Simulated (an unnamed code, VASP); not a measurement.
## TlBr: VASP beside the unnamed code

One calculation is typed for both programs; each brings its own data sets. How far apart do they land? The cell is taken from a series of runs on this material, whose earlier steps may have relaxed, scaled, displaced or heated it; both programs get it as it stands.

Main program and level: unnamed code; plane waves, with VASP 6.6.1 beside it; PBE.

## Step 1: Set-up

The structure is cubic, space group Pm-3m (No. 221). Conventional cell: a = 3.899 Å, b = 3.899 Å, c = 3.899 Å, α = 90.00°, β = 90.00°, γ = 90.00°. Nearest to Tl lie 8 Br at 3.38 Å. Br has 8 Tl at 3.38 Å nearest. Farther neighbours and most contacts between anions are not listed.

Coordinates:

```cif
data_structure
_symmetry_space_group_name_H-M 'Pm-3m'
_symmetry_Int_Tables_number 221
_cell_length_a 3.8988
_cell_length_b 3.8988
_cell_length_c 3.8988
_cell_angle_alpha 90.000
_cell_angle_beta 90.000
_cell_angle_gamma 90.000
_cell_volume 59.26
loop_
_atom_site_label
_atom_site_type_symbol
_atom_site_symmetry_multiplicity
_atom_site_Wyckoff_symbol
_atom_site_fract_x
_atom_site_fract_y
_atom_site_fract_z
_atom_site_occupancy
Tl1 Tl 1 a 0.00000 0.00000 0.00000 1
Br1 Br 1 b 0.50000 0.50000 0.50000 1
```

## Step 2: unnamed code: single point, PBE

The unnamed code runs on its default PAW (the set named soft_2) files.

With cell and atoms fixed, the geometry can't cause a difference; cores, projectors, grids and the points listed under the comparison can.

Input file input.yaml:

```yaml
crystal:
  lattice:
    - [3.8987527127, 0.0, 0.0]
    - [0.0, 3.8987527127, 0.0]
    - [0.0, 0.0, 3.8987527127]
  atoms:
    - { symbol: Tl, position: [0.0, 0.0, 0.0] }
    - { symbol: Br, position: [0.5, 0.5, 0.5] }
kpoints:
  mp_grid: { grid: [6, 6, 6] }
scf:
  occupations: { method: fixed }
hamiltonian:
  xc: pbe
  pseudopotentials: { kind: paw }
output:
  optics:
    e_range: [0, 20]
    de: 0.05
    sigma: 0.15
    nscf_kmesh: { grid: [8, 8, 8] }
    bands: { spectra_wanted_up_to: 20 }
```

Command:

```console
dft run input.yaml --threads 4 --pin off --max-ram 8192MiB --backend cpu --events-out ev --progress --plain --runs-dir out
```

Numbers of over 12 decimals in the logs are rounded to 6 here.

The log of the run:

```text
Engine: dft, aarch64-unknown-linux-gnu
Pseudopotentials: kind: paw
Pseudopotential: Tl, paw, valence charge 13, recommended cutoff 420 eV (normal), Tl.paw
Pseudopotential: Br, paw, valence charge 7, recommended cutoff 420 eV (normal), Br.paw
Functional definition: PBE
  parameter kappa = 0.804
  parameter beta = 0.066725
  exchange = pbe_x(kappa = kappa, mu = beta*pi^2/3)
  correlation = pbe_c(beta = beta)
Crystal: 2 atoms, lattice volume = 59.262 Å³
Basis set: ecut = 420 eV, 1189 PW (Γ)
Bands: 14, of which v1, the nominal top of the filled ones, is band 10 counted from 1 (9 counted from 0)
Symmetry: 48 space group operations
Space group: Pm-3m (ITA 221), of the structure as read, at distance tolerance 3.9e-5 Å
k-points: 20 of 216
Non-local potential: Tl, projectors of the file, l = 0: 2, l = 1: 2, l = 2: 2, l = 3: 1
Non-local potential: Br, projectors of the file, l = 0: 2, l = 1: 2, l = 2: 2
PAW form: soft (Blöchl's): semilocal exchange-correlation on the pseudo side does not see the compensation charge
PAW one-centre angular grid: Tl, 590 points (default); XC on 64 Gauss nodes
PAW one-centre angular grid: Br, 110 points (default); XC on 64 Gauss nodes
Initial density: superposition of atomic densities (neutral atoms: chi_scale 0, normalization atom), corrected by the library's trained network
Initial wavefunctions: pseudopotential atomic-orbital guess
Functional: x = pbe(κ = 0.804, μ = 0.219515), c = pbe(β = 0.066725)
SCF iter   1: F=—  HF=-14228.944622 eV  |F-HF|=—  |Δ(HF+E_count)|=         —  Δρ=3.21e-4  dr2=5.70e-5  ethr=1.77e-3  ⟨swp⟩=5.0  Hψ=1317  notcnv=0  defer=33
preconditioner: auto → none  [insulator: Δε(μ)=1.674 eV  Ē_g=13.207 eV  n_scr=6 (ndim 8)  ℏωp=21.6 eV  f_vac=0.000  ε∞_Penn≈3.7]
SCF iter   2: F=—  HF=-14228.943539 eV  |F-HF|=—  |Δ(HF+E_count)|=   1.08e-3  Δρ=2.80e-4  dr2=5.85e-5  ethr=2.85e-7  ⟨swp⟩=3.2  Hψ=891  notcnv=0  defer=36
SCF iter   3: F=—  HF=-14228.943545 eV  |F-HF|=—  |Δ(HF+E_count)|=   6.12e-6  Δρ=1.32e-4  dr2=4.83e-6  ethr=2.85e-7  ⟨swp⟩=2.1  Hψ=480  notcnv=0  defer=31
SCF iter   4: F=—  HF=-14228.943560 eV  |F-HF|=—  |Δ(HF+E_count)|=   1.44e-5  Δρ=6.59e-5  dr2=1.93e-6  ethr=2.42e-8  ⟨swp⟩=2.3  Hψ=411  notcnv=0  defer=12
SCF iter   5: F=—  HF=-14228.943558 eV  |F-HF|=—  |Δ(HF+E_count)|=   1.80e-6  Δρ=2.31e-5  dr2=5.06e-7  ethr=9.67e-9  ⟨swp⟩=2.0  Hψ=480  notcnv=0  defer=4
SCF iter   6: F=—  HF=-14228.943558 eV  |F-HF|=—  |Δ(HF+E_count)|=   1.19e-7  Δρ=7.41e-6  dr2=4.72e-8  ethr=2.53e-9  ⟨swp⟩=2.0  Hψ=321  notcnv=0  defer=4
SCF iter   7: F=—  HF=-14228.943558 eV  |F-HF|=—  |Δ(HF+E_count)|=   1.34e-8  Δρ=1.27e-6  dr2=1.39e-9  ethr=2.36e-10  ⟨swp⟩=2.0  Hψ=444  notcnv=0  defer=4
SCF iter   8: F=—  HF=-14228.943558 eV  |F-HF|=—  |Δ(HF+E_count)|=  5.02e-10  Δρ=3.10e-7  dr2=8.31e-11  ethr=6.96e-12  ⟨swp⟩=2.3  Hψ=424  notcnv=0  defer=4
SCF iter   9: F=-14228.943558 eV  HF=-14228.943558 eV  |F-HF|=5.46e-12  |Δ(HF+E_count)|=  2.73e-11  Δρ=8.41e-8  dr2=6.21e-12  ethr=1.00e-12  ⟨swp⟩=4.7  Hψ=1263  notcnv=0
SCF 1 converged in 9 iterations: F = -14228.943558 eV  dr2 = 6.21e-12
  greatest PAW one-centre occupation: 0.966 electrons in one spin orbital (limit 2), on the Tl atom at site 0 (counted from 0), in its partial waves of l = 2
NSCF: frozen V_eff on 35 k-points
output.optics: what the bands over the 39 summed would add to eps1, eps2 and the energy-loss function is held between a lower and an upper bound (7 Lanczos steps). eps1, eps2 and their loss function (loss_summed_bands) are given on every row as the summed bands alone make them. Along an axis, on a row where the two bounds hold the loss function to about 1 % of the greater of itself and 0.5 % of |1/eps|, its cell (loss_completed) is given, with the completed eps1 and eps2 that it is formed of (a cell that is left empty reads nan in the table and null in the record). The two bounds hold it so along every axis on all 401 rows up to 20.000 eV. [rest of the remark cut]
SCF converged after 9 iterations
Free energy (F): -14228.943558 eV
Harris-Foulkes:  -14228.943558 eV  (|F-HF|=5.46e-12)
Internal energy: -14228.943558 eV  (E = F + TS)
E sigma→0 (E₀):  -14228.943558 eV
Fermi energy:    6.036147 eV
--- Per-component energies (eV) ---
  E_band       = -28.129309
  E_kinetic    = 465.706252
  E_local      = -1178.030544  (includes V_loc(G=0)·N_el)
  E_nonlocal   = 388.247972
  E_hartree    = 411.561226
  E_xc         = -496.119708
  E_vxc        = -246.487310  (∫ρ·V_xc dr)
  E_paw        = -12408.538434  (= ΣΔE_a)
  E_vpaw       = -280.688131  (= ΣTr[D̂ρ^β])
  E_aug_tail   = 0.000034  (compensation charges beyond the density's cutoff)
  E_ewald      = -1411.770356
  E_smearing   = -0.000000  (= −TS)
  E_closure    = 0.000000  (closes the sum)
  Σ components = -14228.943558   (vs F -14228.943558, Δ=0.00e0)
--- Band table (eV; the first three rows and the last of 20) ---
  k-point 0: bands = [... 6 lower, 1.2232, 4.4341, 4.4341, 4.4341, 12.8480, 12.8480, 13.4644, 13.4644]
  k-point 1: bands = [... 6 lower, 0.9164, 4.5648, 4.5648, 4.6506, 11.2885, 13.0137, 13.0205, 13.0205]
  k-point 2: bands = [... 6 lower, 0.3515, 4.8495, 4.8495, 5.3189, 9.0324, 12.1686, 12.1686, 13.4525]
  k-point 19: bands = [... 6 lower, 3.2917, 3.7839, 3.7839, 3.7839, 7.8955, 7.8955, 7.8955, 19.1998]
```

It took 7.2 s on 4 threads of Arm Neoverse V1, shared host; peak memory 0.56 GiB.

Reading the cycles: dr2 is the Hartree energy of the density residual (eV), the measure of convergence; HF is the Harris–Foulkes estimate of the energy, which meets the free energy F at convergence.

## Step 3: VASP: single point, PBE

The same cell, functional and mesh now go to VASP, with its own data sets.

Lines of VASP's logs that name or quote its potential files are left out.

Input file INCAR:

```
SYSTEM = TlBr
  PREC = Accurate
  ENCUT = 520
  EDIFF = 1E-7
  ISMEAR = 0
  SIGMA = 0.01
  LREAL = .FALSE.
  LASPH = .TRUE.
  NELM = 100
  ALGO = Normal
  ISIF = 2
  LWAVE = .FALSE.
  LCHARG = .FALSE.
  GGA = PE
  NBANDS = 17
```

Input file POSCAR:

```
TlBr
1.0
    3.8987527127      0.0000000000      0.0000000000
    0.0000000000      3.8987527127      0.0000000000
    0.0000000000      0.0000000000      3.8987527127
Tl Br
1 1
Direct
    0.0000000000      0.0000000000      0.0000000000
    0.5000000000      0.5000000000      0.5000000000
```

Input file KPOINTS:

```
Automatic mesh
0
G
  6 6 6
  0 0 0
```

Potentials, in the order of the species: Tl_d and Br (PBE family, release 64).

Command:

```console
mpirun -np 1 vasp_std > vasp.out
```

The log of the run:

```text
[banner, memory and clock lines left out]
POSCAR found type information on POSCAR TlBr
 POSCAR found :  2 types and       2 ions
 LDA part: xc-table for (Slater+PW92), standard interpolation
 POSCAR, INCAR and KPOINTS ok, starting setup
 FFT: planning ... GRIDC
 FFT: planning ... GRID_SOFT
 FFT: planning ... GRID
 WAVECAR not read
 entering main loop
N       E                     dE             d eps       ncg     rms          rms(c)
DAV:   1     0.967246626070E+02    0.96725E+02   -0.97913E+03   704   0.103E+03
DAV:   2    -0.224778464681E+01   -0.98972E+02   -0.96156E+02   844   0.225E+02
DAV:   3    -0.569167823094E+01   -0.34439E+01   -0.34336E+01   739   0.370E+01
DAV:   4    -0.571165974181E+01   -0.19982E-01   -0.19980E-01   882   0.333E+00
DAV:   5    -0.571184430504E+01   -0.18456E-03   -0.18456E-03   773   0.312E-01    0.318E+00
DAV:   6    -0.550230407102E+01    0.20954E+00   -0.31852E-01   705   0.290E+00    0.187E+00
DAV:   7    -0.548157024745E+01    0.20734E-01   -0.10545E-01   756   0.146E+00    0.930E-01
DAV:   8    -0.548220581304E+01   -0.63557E-03   -0.13579E-02   784   0.764E-01    0.167E-01
DAV:   9    -0.548198407554E+01    0.22174E-03   -0.89253E-04   755   0.178E-01    0.611E-02
DAV:  10    -0.548207842360E+01   -0.94348E-04   -0.19833E-04   757   0.750E-02    0.160E-02
DAV:  11    -0.548208057824E+01   -0.21546E-05   -0.24541E-05   797   0.343E-02    0.773E-03
DAV:  12    -0.548208064948E+01   -0.71244E-07   -0.32265E-06   748   0.880E-03    0.203E-03
DAV:  13    -0.548208065942E+01   -0.99421E-08   -0.22698E-07   796   0.280E-03
   1 F= -.54820807E+01 E0= -.54820807E+01  d E =-.347107E-37
```

From OUTCAR (step 3):

```text
 ion  position               nearest neighbor table
   1  0.000  0.000  0.000-   2 3.38   2 3.38   2 3.38   2 3.38   2 3.38   2 3.38   2 3.38   2 3.38

   2  0.500  0.500  0.500-   1 3.38   1 3.38   1 3.38   1 3.38   1 3.38   1 3.38   1 3.38   1 3.38

----------------------------------------------------------------------------------------

  volume of cell :      59.2621

  direct lattice vectors                    reciprocal lattice vectors
     3.898752713  0.000000000  0.000000000     0.256492287  0.000000000  0.000000000
     0.000000000  3.898752713  0.000000000     0.000000000  0.256492287  0.000000000
     0.000000000  0.000000000  3.898752713     0.000000000  0.000000000  0.256492287

 Following reciprocal coordinates:
            Coordinates               Weight
  0.000000  0.000000  0.000000      1.000000
  0.166667  0.000000  0.000000      6.000000
  0.333333  0.000000  0.000000      6.000000
  0.500000  0.000000  0.000000      3.000000
  0.166667  0.166667  0.000000     12.000000
  0.333333  0.166667  0.000000     24.000000
  0.500000  0.166667  0.000000     12.000000
  0.333333  0.333333  0.000000     12.000000
  0.500000  0.333333  0.000000     12.000000
  0.500000  0.500000  0.000000      3.000000
  0.166667  0.166667  0.166667      8.000000
  0.333333  0.166667  0.166667     24.000000
  0.500000  0.166667  0.166667     12.000000
  0.333333  0.333333  0.166667     24.000000
  0.500000  0.333333  0.166667     24.000000
  0.500000  0.500000  0.166667      6.000000
  0.333333  0.333333  0.333333      8.000000
  0.500000  0.333333  0.333333     12.000000
  0.500000  0.500000  0.333333      6.000000
  0.500000  0.500000  0.500000      1.000000
   k-points           NKPTS =     20   k-points in BZ     NKDIM =     20   number of bands    NBANDS=     17
   number of dos      NEDOS =    301   number of ions     NIONS =      2
   total plane-waves  NPLWV =  27000
   dimension x,y,z NGX =    30 NGY =   30 NGZ =   30
   dimension x,y,z NGXF=    60 NGYF=   60 NGZF=   60
   ions per type =               1   1
[...]
1     -10.6574      2.00000
      2      -7.0966      2.00000
      3      -7.0198      2.00000
      4      -6.9992      2.00000
      5      -6.9813      2.00000
      6      -6.9336      2.00000
      7      -1.8411      2.00000
      8       0.1277      2.00000
      9       1.0462      2.00000
     10       2.1222      2.00000
     11       7.1411      0.00000
     12       8.0804      0.00000
     13       9.9669      0.00000
     14      11.4625      0.00000
     15      14.0080      0.00000
     16      14.1534      0.00000
     17      14.7053      0.00000

 k-point    10 :       0.5000    0.5000    0.0000
  band No.  band energies     occupation
      1     -10.6237      2.00000
      2      -7.0854      2.00000
      3      -7.0142      2.00000
      4      -7.0142      2.00000
      5      -6.9581      2.00000
      6      -6.8949      2.00000
      7      -0.8089      2.00000
      8      -0.3003      2.00000
      9      -0.3003      2.00000
     10       2.1425      2.00000
     11       8.0036      0.00000
     12       8.0036      0.00000
     13      10.6480      0.00000
     14      10.7274      0.00000
     15      13.5688      0.00000
     16      13.5688      0.00000
     17      13.6295      0.00000

 k-point    11 :       0.1667    0.1667    0.1667
  band No.  band energies     occupation
      1     -10.8626      2.00000
      2      -7.1064      2.00000
      3      -7.1064      2.00000
      4      -6.9955      2.00000
      5      -6.9955      2.00000
      6      -6.9796      2.00000
      7      -2.1291      2.00000
      8       1.1337      2.00000
      9       1.1337      2.00000
     10       2.7218      2.00000
     11       7.9214      0.00000
     12       8.6318      0.00000
     13       8.6318      0.00000
     14      12.0415      0.00000
     15      12.0415      0.00000
     16      15.7034      0.00000
     17      15.7634      0.00000

 k-point    12 :       0.3333    0.1667    0.1667
  band No.  band energies     occupation
      1     -10.7467      2.00000
      2      -7.1001      2.00000
      3      -7.0383      2.00000
      4      -7.0264      2.00000
      5      -6.9960      2.00000
      6      -6.9805      2.00000
      7      -2.2391      2.00000
      8       0.8407      2.00000
      9       1.4859      2.00000
     10       2.5810      2.00000
     11       6.7352      0.00000
     12       7.7975      0.00000
     13       9.2234      0.00000
     14      11.8654      0.00000
     15      13.6017      0.00000
     16      14.9040      0.00000
     17      15.6650      0.00000

------------------------ aborting loop because EDIFF is reached ----------------------------------------

  FORCE on cell =-STRESS in cart. coord.  units (eV):
  Direction    XX          YY          ZZ          XY          YZ          ZX
  --------------------------------------------------------------------------------------
  augment    93.52468    93.52468    93.52468    -0.00000     0.00000     0.00000
  -------------------------------------------------------------------------------------
  Total        1.1301680      1.1301680      1.1301680      0.0000000      0.0000000      0.0000000
  in kB       30.5545937     30.5545937     30.5545937      0.0000000      0.0000000      0.0000000
  external PRESSURE =      30.5545937 kB  Pullay stress =       0.0000000 kB

 VOLUME and BASIS-vectors are now :
 -----------------------------------------------------------------------------
  energy-cutoff  :      520.00
  volume of cell :       59.26
      direct lattice vectors                 reciprocal lattice vectors
     3.898752713  0.000000000  0.000000000     0.256492287  0.000000000  0.000000000
     0.000000000  3.898752713  0.000000000     0.000000000  0.256492287  0.000000000
     0.000000000  0.000000000  3.898752713     0.000000000  0.000000000  0.256492287

 POSITION                                       TOTAL-FORCE (eV/Angst)
 -----------------------------------------------------------------------------------
      0.00000      0.00000      0.00000         0.000000      0.000000      0.000000
      1.94938      1.94938      1.94938         0.000000      0.000000      0.000000
 -----------------------------------------------------------------------------------
    total drift:                                0.000000     -0.000000     -0.000000

  FREE ENERGIE OF THE ION-ELECTRON SYSTEM (eV)
  ---------------------------------------------------
  free  energy   TOTEN  =        -5.4820806594 eV

  energy  without entropy=       -5.4820806594  energy(sigma->0) =       -5.48208066

[... 8 further parts left out ...]
```

The run ends at a pressure of 3.06 GPa.

## Step 4: Comparison

Known differences besides the potentials themselves: fixed occupations in the unnamed code, narrow Gaussian smearing in VASP; the cutoff is 420 eV in the unnamed code and 520 eV in VASP. Total energies have different zeros and are not compared.

Both answers:

```
              quantity  unnamed  VASP  difference
gap on the k mesh (eV)   1.679  1.686      -0.007
```

A gap on the mesh is an upper bound, since the band edges may lie between its points; neither run holds spin-orbit coupling, which can move the band edges of a compound of Tl.

## Step 5: Results

```
difference in gap on the k mesh (single point, PBE) : -0.0070 eV
```

**Reading.** The difference in gap on the k mesh is -0.0070 eV (single point, PBE), within the 0.08 eV picked in this series as the mark of a large difference. How closely two codes agree says nothing of how well the functional describes the real material.

[Lines on the potential files, build, host, timing and source positions are cut from VASP's logs without a mark.]

[Logs are printed without paths, hosts, clocks, repeated set-up lines and the standing remarks that a program may print on its own settings, such as how far it seeks lower states.]

[Hosts, paths, dates, database ids (printed as entryN), source tags and the programs' standing remarks are cut or masked in the printed files.]

[VASP runs that did not converge can be left out without a line of their own.]
